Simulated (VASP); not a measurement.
# Dynamics of TiPt3 at finite temperature

What do the atoms of TiPt3 do when heated? The start is a cell from a database of measured crystal structures.

Program: VASP 6.6.1. Level of theory: LDA; plane waves and PAW (Pt, Ti). Results are calculated unless marked as measured.

Report form: the programs' logs are mostly left out.

The database entry behind the starting cell is an old determination (1943), so it need not match the best structure at ambient conditions.

### Step 1. The starting structure

It takes space group Pm-3m (No. 221, cubic). The conventional cell has a = 3.897 Å, b = 3.897 Å, c = 3.897 Å, α = 90.00°, β = 90.00°, γ = 90.00°. Nearest to Pt lie 8 Pt at 2.76 Å and 4 Ti at 2.76 Å. Ti has 12 Pt at 2.76 Å nearest. Farther neighbours are not listed.

Structure file:

```cif
data_structure
_symmetry_space_group_name_H-M 'P 1'
_symmetry_Int_Tables_number 1
_cell_length_a 3.8970
_cell_length_b 3.8970
_cell_length_c 3.8970
_cell_angle_alpha 90.000
_cell_angle_beta 90.000
_cell_angle_gamma 90.000
_cell_volume 59.18
loop_
_atom_site_label
_atom_site_type_symbol
_atom_site_fract_x
_atom_site_fract_y
_atom_site_fract_z
_atom_site_occupancy
Pt1 Pt 0.50000 0.50000 0.00000 1
Pt2 Pt 0.50000 0.00000 0.50000 1
Pt3 Pt 0.00000 0.50000 0.50000 1
Ti4 Ti 0.00000 0.00000 0.00000 1
```

### Step 2. Relax the host

First cell and atoms are relaxed at a raised cutoff, so that later runs start from this functional's own cell.

INCAR

```
SYSTEM = TiPt3
PREC = Accurate
ENCUT = 350
EDIFF = 1E-06
NELM = 120
ISMEAR = 1
SIGMA = 0.15
LREAL = .FALSE.
ALGO = Normal
GGA = CA
NBANDS = 23
LASPH = .TRUE.
LORBIT = 11
LWAVE = .FALSE.
LCHARG = .FALSE.
KPAR = 4
IBRION = 2
NSW = 40
ISIF = 3
EDIFFG = -0.02
POTIM = 0.4
```

POSCAR

```
TiPt3
1.0
    3.8970000000      0.0000000000      0.0000000000
    0.0000000000      3.8970000000      0.0000000000
    0.0000000000      0.0000000000      3.8970000000
Pt Ti
3 1
Direct
    0.5000000000      0.5000000000      0.0000000000
    0.5000000000      0.0000000000      0.5000000000
    0.0000000000      0.5000000000      0.5000000000
    0.0000000000      0.0000000000      0.0000000000
```

KPOINTS

```
Automatic mesh
0
Gamma
6 6 6
0 0 0
```

The projector-augmented-wave data sets are Pt and Ti (LDA family, release 64).

Command:

```sh
> mpirun -np 4 vasp_std
```

Wall time 18 s (4 MPI ranks of AMD EPYC 7R43, shared host); peak memory 0.42 GiB.

The k-mesh is coarse for a metal. The data set Ti keeps the semicore shell frozen, which is cheaper and a little less accurate. The run keeps the 48 symmetry operations of its start, so it cannot find a distortion of lower symmetry.

Relaxation path:

| step | energy less that of the first step (eV) | largest force (eV/Å) | pressure (GPa) | volume (Å³) |
| --- | --- | --- | --- | --- |
| 1 | 0.0000 | 0.0000 | -5.65 | 59.18 |
| 2 | 0.0698 | 0.0000 | 13.13 | 55.68 |
| 3 | -0.0214 | 0.0000 | -0.09 | 58.01 |

| conventional cell, symmetrised | before | after | change |
| --- | --- | --- | --- |
| a (Å) | 3.897 | 3.871 | -0.7 % |
| b (Å) | 3.897 | 3.871 | -0.7 % |
| c (Å) | 3.897 | 3.871 | -0.7 % |
| volume (Å³/atom) | 14.80 | 14.50 | -2.0 % |

The relaxed structure:

```cif
data_structure
_symmetry_space_group_name_H-M 'P 1'
_symmetry_Int_Tables_number 1
_cell_length_a 3.8711
_cell_length_b 3.8711
_cell_length_c 3.8711
_cell_angle_alpha 90.000
_cell_angle_beta 90.000
_cell_angle_gamma 90.000
_cell_volume 58.01
loop_
_atom_site_label
_atom_site_type_symbol
_atom_site_fract_x
_atom_site_fract_y
_atom_site_fract_z
_atom_site_occupancy
Pt1 Pt 0.50000 0.50000 0.00000 1
Pt2 Pt 0.50000 0.00000 0.50000 1
Pt3 Pt 0.00000 0.50000 0.50000 1
Ti4 Ti 0.00000 0.00000 0.00000 1
```

Numbers from this step:

| Quantity | Value |
| --- | --- |
| electronic cycles | 40 |
| electrons | 34 |
| free energy (TOTEN) | -34.53 eV |
| energy at zero smearing | -34.54 eV |
| Fermi energy | 10.58 eV |
| metallic | yes |

The run ended after 3 ionic steps, 0.021 eV below its first step, once forces and stress met EDIFFG = -0.02.

### Step 3. Molecular dynamics

System of this step: TiPt3. It takes space group Pm-3m (No. 221, cubic). The conventional cell has a = 3.871 Å, b = 3.871 Å, c = 3.871 Å, α = 90.00°, β = 90.00°, γ = 90.00°. Nearest to Pt lie 4 Ti at 2.74 Å and 8 Pt at 2.74 Å. Nearest to Ti lie 12 Pt at 2.74 Å. Farther neighbours are not listed.

Few k-points, a looser threshold and, at fixed cell, a modest cutoff make many steps affordable, at some cost in the accuracy of forces and more in that of pressure. The electronic smearing is set to the highest ionic temperature of the stage, and to no less than 300 K.

INCAR

```
SYSTEM = TiPt3
PREC = Normal
ENCUT = 220
EDIFF = 1E-04
NELM = 120
ISMEAR = -1
SIGMA = 0.1034
LREAL = Auto
ALGO = VeryFast
GGA = CA
NBANDS = 160
LASPH = .TRUE.
LWAVE = .FALSE.
LCHARG = .FALSE.
KPAR = 4
IBRION = 0
NSW = 150
POTIM = 2
TEBEG = 1200
TEEND = 1200
ISYM = 0
ISIF = 2
NELMIN = 4
MAXMIX = 40
NBLOCK = 1
RANDOM_SEED = 482577 0 0
NWRITE = 1
MDALGO = 5
CSVR_PERIOD = 20
```

POSCAR

```
TiPt3
1.0
    7.7422017320      0.0000000000      0.0000000000
    0.0000000000      7.7422017320      0.0000000000
    0.0000000000      0.0000000000      7.7422017320
Pt Ti
24 8
Direct
    0.2500000000      0.2500000000      0.0000000000
    0.2500000000      0.2500000000      0.5000000000
    0.2500000000      0.7500000000      0.0000000000
    0.2500000000      0.7500000000      0.5000000000
    0.7500000000      0.2500000000      0.0000000000
    0.7500000000      0.2500000000      0.5000000000
    0.7500000000      0.7500000000      0.0000000000
    0.7500000000      0.7500000000      0.5000000000
    0.2500000000      0.0000000000      0.2500000000
    0.2500000000      0.0000000000      0.7500000000
    0.2500000000      0.5000000000      0.2500000000
    0.2500000000      0.5000000000      0.7500000000
    0.7500000000      0.0000000000      0.2500000000
    0.7500000000      0.0000000000      0.7500000000
    0.7500000000      0.5000000000      0.2500000000
    0.7500000000      0.5000000000      0.7500000000
    0.0000000000      0.2500000000      0.2500000000
    0.0000000000      0.2500000000      0.7500000000
    0.0000000000      0.7500000000      0.2500000000
    0.0000000000      0.7500000000      0.7500000000
    0.5000000000      0.2500000000      0.2500000000
    0.5000000000      0.2500000000      0.7500000000
    0.5000000000      0.7500000000      0.2500000000
    0.5000000000      0.7500000000      0.7500000000
    0.0000000000      0.0000000000      0.0000000000
    0.0000000000      0.0000000000      0.5000000000
    0.0000000000      0.5000000000      0.0000000000
    0.0000000000      0.5000000000      0.5000000000
    0.5000000000      0.0000000000      0.0000000000
    0.5000000000      0.0000000000      0.5000000000
    0.5000000000      0.5000000000      0.0000000000
    0.5000000000      0.5000000000      0.5000000000
```

KPOINTS

```
Automatic mesh
0
Monkhorst-Pack
2 2 2
0 0 0
```

Command:

```sh
> mpirun -np 4 vasp_std
```

It took 32 min on 4 MPI ranks; peak memory 0.96 GiB.

Rows from the run:

| time (fs) | T (K) | potential (meV/atom) |
| --- | --- | --- |
| 2.0 | 1200 | 0.0 |
| 22.0 | 812 | 45.1 |
| 42.0 | 589 | 129.9 |
| 62.0 | 872 | 152.1 |
| 82.0 | 1118 | 153.1 |
| 102.0 | 900 | 186.7 |
| 122.0 | 1083 | 200.6 |
| 142.0 | 997 | 200.2 |
| 160.0 | 1243 | 170.4 |
| 180.0 | 1381 | 135.1 |
| 200.0 | 1424 | 154.9 |
| 220.0 | 1463 | 163.4 |
| 240.0 | 1453 | 159.8 |
| 260.0 | 1376 | 174.6 |
| 280.0 | 1071 | 169.7 |
| 300.0 | 1452 | 129.4 |

Mean square displacement at the end: Pt 0.023 Å², Ti 0.041 Å².

Positions (Å) and forces (eV/Å) at 300.0 fs:

```xyz
32
Lattice="7.742 0.000 0.000 0.000 7.742 0.000 0.000 0.000 7.742" Properties=species:S:1:pos:R:3:forces:R:3 pbc="T T T"
Pt    1.900    2.060    7.729    0.237   -1.223   -0.401
Pt    2.006    1.814    3.736   -1.174    1.152    1.950
Pt    1.823    5.898    0.072    1.199   -1.128   -0.348
Pt    2.038    5.720    3.957   -0.611   -0.356   -2.634
Pt    5.688    2.126    0.117    1.217   -1.419   -2.553
Pt    5.736    1.800    3.777    1.246    0.411    1.369
Pt    5.887    5.912    0.085   -0.406   -1.150   -1.856
Pt    5.833    5.811    3.846   -0.366    0.205    0.791
Pt    2.014    0.032    1.870   -0.342   -0.639   -0.226
Pt    1.880    7.610    5.758   -0.099    2.952    0.415
Pt    1.938    3.820    1.968   -0.002    1.162    0.104
Pt    1.844    3.853    5.809    1.074   -1.000   -0.063
Pt    5.881    7.634    1.956   -0.429    2.337   -0.256
Pt    5.793    7.690    5.817    0.171    0.064    0.082
Pt    6.021    3.926    1.952   -1.654   -0.293    0.446
Pt    5.729    4.025    5.725    0.118   -1.577    1.527
Pt    0.000    1.915    1.977    0.224   -0.431   -0.497
Pt    7.452    1.928    5.858    2.549    0.410   -0.078
Pt    0.039    5.788    2.058    1.544    0.658   -0.299
Pt    0.099    5.756    5.810   -2.397    0.465    0.329
Pt    3.981    1.984    1.942   -2.099   -0.791   -0.061
Pt    3.821    1.860    5.665    0.005    0.827    1.435
Pt    3.960    5.824    1.908   -1.518   -0.435    0.014
Pt    3.827    5.875    5.773    0.988   -1.034    0.909
Ti    0.033    7.704    7.702   -0.411    0.753    0.287
Ti    7.652    0.087    3.856    1.051   -0.536    0.098
Ti    7.724    3.844    0.034    0.462    0.115   -0.653
Ti    7.686    4.005    4.008    0.478   -1.260   -0.563
Ti    3.833    7.720    7.451    0.013    0.080    2.046
Ti    3.711    0.016    3.803    1.071   -0.581    0.501
Ti    3.876    3.824    0.264   -0.347    0.843   -1.631
Ti    4.091    3.713    3.850   -1.789    1.441   -0.201
```

Numbers from this step:

- electronic cycles: 746
- electrons: 272
- mean temperature over the second half: 1346 K
- mean potential energy over the second half: -8.474 eV/atom

Second half of the stage. Pair distribution g(r) against r; read off at these points:

| r (Å) | Pt-Pt | Pt-Ti | Ti-Ti |
| --- | --- | --- | --- |
| 0.04 | 0 | 0 | 0 |
| 0.30 | 0 | 0 | 0 |
| 0.64 | 0 | 0 | 0 |
| 0.90 | 0 | 0 | 0 |
| 1.16 | 0 | 0 | 0 |
| 1.41 | 0 | 0 | 0 |
| 1.76 | 0 | 0 | 0 |
| 2.01 | 0 | 0 | 0 |
| 2.27 | 0 | 0.126 | 0 |
| 2.61 | 3.98 | 5.07 | 0 |
| 2.70 | 4.92 | 5.92 | 0 |
| 2.87 | 2.75 | 3.87 | 0 |
| 3.13 | 0.121 | 0.271 | 0 |
| 3.39 | 0 | 0 | 0.093 |
| 3.73 | 0.968 | 0 | 3.52 |
| 3.90 | 1.53 | 0 | 3.17 |
| 3.99 | 1.10 | 0 | 3.46 |
| 4.24 | 0.098 | 0.026 | 0.098 |
| 4.59 | 1.74 | 2.76 | 0 |
| 4.67 | 2.80 | 3.93 | 0 |
| 4.84 | 2.05 | 3.03 | 0 |
| 5.10 | 0.242 | 0.402 | 0.436 |
| 5.36 | 1.17 | 0 | 3.25 |
| 5.44 | 1.77 | 0 | 3.83 |
| 5.70 | 0.494 | 0.084 | 2.06 |
| 5.96 | 1.01 | 1.50 | 0.05 |

Beyond half the shortest lattice vector, 3.9 Å, g(r) counts periodic images.

From every step, with the plain mean of all displacements taken off; figures from the saved frames alone differ a little. Table of mean square displacement by time:

| time (fs) | Pt (Å²) | Ti (Å²) |
| --- | --- | --- |
| 10 | 0.0012 | 0.007 |
| 20 | 0.0044 | 0.0232 |
| 30 | 0.0093 | 0.0425 |
| 40 | 0.0158 | 0.0547 |
| 50 | 0.024 | 0.0523 |
| 60 | 0.0323 | 0.0381 |
| 70 | 0.0401 | 0.023 |
| 80 | 0.0468 | 0.018 |
| 90 | 0.0518 | 0.0242 |
| 100 | 0.0549 | 0.0354 |
| 110 | 0.0563 | 0.0469 |
| 120 | 0.0566 | 0.0567 |
| 130 | 0.0557 | 0.0626 |
| 140 | 0.054 | 0.0635 |
| 150 | 0.0512 | 0.0573 |
| 160 | 0.0474 | 0.0454 |
| 170 | 0.043 | 0.035 |
| 180 | 0.0391 | 0.033 |
| 190 | 0.0358 | 0.0404 |
| 200 | 0.0335 | 0.0506 |
| 210 | 0.032 | 0.0562 |
| 220 | 0.0313 | 0.0548 |
| 230 | 0.031 | 0.0511 |
| 240 | 0.0307 | 0.0491 |
| 250 | 0.0303 | 0.0513 |
| 260 | 0.0298 | 0.0556 |
| 270 | 0.0288 | 0.0575 |
| 280 | 0.0271 | 0.0543 |
| 290 | 0.0249 | 0.047 |

### Step 4. Summary of results

| Quantity | Value |
| --- | --- |
| stage 1 (csvr, 1200 to 1200 K) | mean temperature over the second half 1346 K |

What this shows: Over the second half of the last stage the temperature averages 1346 K, against a target of 1200 K at its end. The stage lasts 298 fs, and over its second half the mean square displacements average 0.034 Å² for Pt and 0.049 Å² for Ti. In the last stage all atoms vibrate about fixed places. The run is short and the cell small, so averages carry sampling noise and a crystal can overheat past its melting point. Pair distances beyond half the cell's width count periodic images.

[Lines on the potential files, build, host, timing and source positions are cut from VASP's logs without a mark.]

[Logs are printed without paths, hosts, clocks, repeated set-up lines and the standing remarks that a program may print on its own settings, such as how far it seeks lower states.]

[Hosts, paths, dates, database ids (printed as entryN), source tags and the programs' standing remarks are cut or masked in the printed files.]

[Runs that stopped without an error message from VASP are left out.]
